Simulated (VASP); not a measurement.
# Li2O: the relaxed cell at several levels of theory, part 2 of 2

Which functional gives which lattice for Li2O? The starting structure is a measured crystal structure from the Crystallography Open Database. The first relaxation on each setting starts from this cell expanded by 3 % in volume.

VASP 6.6.1.

Results so far: PBEsol 7.99 Å³ an atom; LDA 7.52 Å³ an atom; PBE 8.20 Å³ an atom; PBEsol + D3(BJ) 7.57 Å³ an atom.

## Step 6: Relaxation with r2SCAN

Level of this step: r2SCAN; plane waves and PAW (O, Li_sv) (VASP).

r2SCAN adds the kinetic-energy density, costs more than a GGA and is run with LASPH. This run starts from the cell of an earlier relaxation, which isn't shown; the restart sets up the plane waves anew.

Input file INCAR:

```
SYSTEM = Li2O
PREC = Accurate
ENCUT = 650
EDIFF = 1E-06
NELM = 100
ISMEAR = 0
SIGMA = 0.03
LREAL = .FALSE.
ALGO = Normal
METAGGA = R2SCAN
LASPH = .TRUE.
NBANDS = 12
LORBIT = 11
LWAVE = .FALSE.
LCHARG = .FALSE.
KPAR = 4
IBRION = 2
NSW = 50
ISIF = 3
EDIFFG = -0.006
```

Input file POSCAR:

```
Li2O
1.0
    0.0000000000      2.2840458133      2.2840458133
    2.2840458133      0.0000000000      2.2840458133
    2.2840458133      2.2840458133      0.0000000000
O Li
1 2
Direct
    0.0000000000      0.0000000000      0.0000000000
    0.7500000000      0.7500000000      0.7500000000
    0.2500000000      0.2500000000      0.2500000000
```

Input file KPOINTS:

```
Automatic mesh
0
Gamma
8 8 8
0 0 0
```

The projector-augmented-wave data sets are O and Li_sv (PBE family, release 64).

On the command line:

```bash
> mpirun -np 4 vasp_std
```

Log:

```text
[banner, memory and clock lines left out]
running    4 mpi-ranks, on    1 nodes
[...]
[... a notice as in an earlier step ...]

 LDA part: xc-table for (None), standard interpolation
 POSCAR, INCAR and KPOINTS ok, starting setup
[...]
entering main loop
       N       E                     dE             d eps       ncg     rms          rms(c)
DAV:   1     0.485257146092E+02    0.48526E+02   -0.69248E+03   696   0.131E+03
DAV:   2    -0.149199325358E+02   -0.63446E+02   -0.60459E+02   816   0.267E+02
DAV:   3    -0.214032147335E+02   -0.64833E+01   -0.64262E+01  1296   0.623E+01
DAV:   4    -0.214574992042E+02   -0.54284E-01   -0.54274E-01   860   0.799E+00
[...]
DAV:  15    -0.168382186029E+02    0.30042E-05   -0.77270E-08   392   0.269E-03    0.438E-04
DAV:  16    -0.168382147517E+02    0.38513E-05   -0.79496E-09   380   0.852E-04    0.132E-04
DAV:  17    -0.168382144641E+02    0.28751E-06   -0.43069E-09   384   0.482E-04
   1 F= -.16838214E+02 E0= -.16838214E+02  d E =-.168382E+02
[...]
reached required accuracy - stopping structural energy minimisation
```

The job ended after 18 s (4 MPI ranks of Intel Xeon Platinum 8259CL at 2.50GHz (Skylake/Cascade Lake), shared host; peak memory 0.59 GiB; 69 s of CPU time).

Parts of OUTCAR (step 6):

```text
  Total       -0.0013640     -0.0013640     -0.0013640      0.0000000      0.0000000      0.0000000
  in kB       -0.0917023     -0.0917023     -0.0917023      0.0000000      0.0000000      0.0000000
  external PRESSURE =      -0.0917023 kB  Pullay stress =       0.0000000 kB

 POSITION                                       TOTAL-FORCE (eV/Angst)
 -----------------------------------------------------------------------------------
      0.00000      0.00000      0.00000         0.000000     -0.000000      0.000000
      3.42607      3.42607      3.42607        -0.000000      0.000000     -0.000000
      1.14202      1.14202      1.14202         0.000000     -0.000000      0.000000
 -----------------------------------------------------------------------------------
    total drift:                                0.000000      0.000000      0.000000

  FREE ENERGIE OF THE ION-ELECTRON SYSTEM (eV)
  ---------------------------------------------------
  free  energy   TOTEN  =       -16.8382144641 eV

  energy  without entropy=      -16.8382144641  energy(sigma->0) =      -16.83821446

[... 2 parts as in an earlier step ...]

[... 2 further parts left out ...]
[key lines of the parts left out:]
E-fermi :   1.3576
```

With r2SCAN the relaxed cell holds 7.944 Å³ an atom, -2.70 % against the measured cell, with a = 4.568 Å. That is -0.57 % from PBEsol.

## Step 7: Relaxation with r2SCAN + rVV10

rVV10 adds a nonlocal correlation energy for dispersion. This run starts from the cell of an earlier relaxation, which isn't shown; the restart sets up the plane waves anew.

INCAR: that of step 6 with these lines changed.

```diff
@@ -10,2 +10,6 @@
 METAGGA = R2SCAN
+LUSE_VDW = .TRUE.
+IVDW_NL = 2
+BPARAM = 11.95
+CPARAM = 0.0093
 LASPH = .TRUE.
```

Input file POSCAR:

```
Li2O
1.0
    0.0000000000      2.2792855100      2.2792855100
    2.2792855100      0.0000000000      2.2792855100
    2.2792855100      2.2792855100      0.0000000000
O Li
1 2
Direct
    0.0000000000      0.0000000000      0.0000000000
    0.7500000000      0.7500000000      0.7500000000
    0.2500000000      0.2500000000      0.2500000000
```

KPOINTS is that of step 6.

On the command line:

```bash
> mpirun -np 4 vasp_std
```

Log:

```text
[banner, memory and clock lines left out]
running    4 mpi-ranks, on    1 nodes
[...]
|                                                                             |
|               ----> ADVICE to this user running VASP <----                  |
|                                                                             |
|     You have switched on vdW-DFT.                                           |
|     This routine was written and supplied by Jiri Klimes. We recommend      |
|     that you carefully read and cite the following publications:            |
|       J. Klimes, D.R. Bowler, A. Michelides                                 |
|          J. Phys.: Cond Matt. 22 022201 (2010)                              |
|       J. Klimes, D.R. Bowler, A. Michelides                                 |
|          Phys. Rev. B. 83, 195131 (2011)                                    |
|     and references therein.                                                 |
|                                                                             |

[...]
DAV:  15    -0.164832698030E+02    0.32393E-05   -0.10693E-07   396   0.323E-03    0.375E-04
Total rVV10 correction in eV:      0.3534642    12.0026962
Total rVV10 correction in eV:      0.3534642    12.0026962
Total rVV10 correction in eV:      0.3534642    12.0026962
Total rVV10 correction in eV:      0.3534642    12.0026962
DAV:  16    -0.164832663418E+02    0.34612E-05   -0.86884E-09   384   0.830E-04    0.118E-04
Total rVV10 correction in eV:      0.3534639    12.0026962
Total rVV10 correction in eV:      0.3534639    12.0026962
Total rVV10 correction in eV:      0.3534639    12.0026962
Total rVV10 correction in eV:      0.3534639    12.0026962
DAV:  17    -0.164832658441E+02    0.49773E-06   -0.44527E-09   384   0.472E-04
Total rVV10 correction in eV:      0.3534639    12.0026962
Total rVV10 correction in eV:      0.3534639    12.0026962
Total rVV10 correction in eV:      0.3534639    12.0026962
Total rVV10 correction in eV:      0.3534639    12.0026962
Total rVV10 correction in eV:      0.3534637    12.0026962
Total rVV10 correction in eV:      0.3534637    12.0026962
Total rVV10 correction in eV:      0.3534637    12.0026962
Total rVV10 correction in eV:      0.3534637    12.0026962
   1 F= -.16483266E+02 E0= -.16483266E+02  d E =-.164833E+02
[...]
reached required accuracy - stopping structural energy minimisation
```

It took 71 s on 4 MPI ranks; peak memory 0.98 GiB; 4.2 min of CPU time.

From OUTCAR (step 7):

```text
  Total       -0.0022476     -0.0022476     -0.0022476      0.0000000      0.0000000     -0.0000000
  in kB       -0.1520590     -0.1520590     -0.1520590      0.0000000      0.0000000     -0.0000000
  external PRESSURE =      -0.1520590 kB  Pullay stress =       0.0000000 kB

 POSITION                                       TOTAL-FORCE (eV/Angst)
 -----------------------------------------------------------------------------------
      0.00000      0.00000      0.00000         0.000000     -0.000000     -0.000000
      3.41893      3.41893      3.41893         0.000000     -0.000000     -0.000000
      1.13964      1.13964      1.13964        -0.000000      0.000000      0.000000
 -----------------------------------------------------------------------------------
    total drift:                                0.000000      0.000000      0.000000

  FREE ENERGIE OF THE ION-ELECTRON SYSTEM (eV)
  ---------------------------------------------------
  free  energy   TOTEN  =       -16.4832658441 eV

  energy  without entropy=      -16.4832658441  energy(sigma->0) =      -16.48326584

[... 2 parts as in an earlier step ...]

[... 2 further parts left out ...]
[key lines of the parts left out:]
E-fermi :   1.4125
```

With r2SCAN + rVV10 the relaxed cell holds 7.894 Å³ an atom, -3.31 % against the measured cell, with a = 4.559 Å. That is -1.19 % from PBEsol.

## Step 8: The runs compared

```csv
level,volume (Å³/atom),against the measured cell (%),a (Å),pressure left (GPa),core minutes
PBEsol,7.989,-2.15,4.5768,0.03,0.867
LDA,7.518,-7.91,4.485,0.01,0.733
PBE,8.196,0.38,4.6159,0.02,0.787
PBEsol + D3(BJ),7.572,-7.26,4.4957,-0.03,0.933
r2SCAN,7.944,-2.7,4.5681,-0.01,4.32
r2SCAN + rVV10,7.894,-3.31,4.5586,-0.02,17.3
```

Core minutes are wall time times ranks, summed over the relaxations behind a row (those for a bulk modulus apart), on shared hosts.

## Step 9: Results

```yaml
volume_pbesol: 7.989 Å³/atom
volume_lda: 7.518 Å³/atom
volume_pbe: 8.196 Å³/atom
volume_pbesol_d3_bj: 7.572 Å³/atom
volume_r2scan: 7.944 Å³/atom
volume_r2scan_rvv10: 7.894 Å³/atom
```

What this shows: Across 6 levels the volume of Li2O spans 9.0 %, from 7.52 Å³ an atom (LDA) to 8.20 Å³ (PBE). Against the measured volume of the starting structure, PBE comes nearest (+0.4 %) and LDA lies farthest (-7.9 %). The measured cell holds zero-point expansion and, unless it was taken cold, thermal expansion, which the runs lack, so small differences decide nothing. Adding D3(BJ) to PBEsol changes the volume by -5.2 %. Adding rVV10 to r2SCAN changes the volume by -0.6 %. LASPH is on in some of these runs and off in others, which adds a little to the differences. All runs keep the symmetry of the start, so they can't find a distortion of lower symmetry. Further runs on this material are not shown.

[Lines on the potential files, build, host, timing and source positions are cut from VASP's logs without a mark.]

[Logs are printed without paths, hosts, clocks, repeated set-up lines and the standing remarks that a program may print on its own settings, such as how far it seeks lower states.]

[Hosts, paths, dates, database ids (printed as entryN), source tags and the programs' standing remarks are cut or masked in the printed files.]
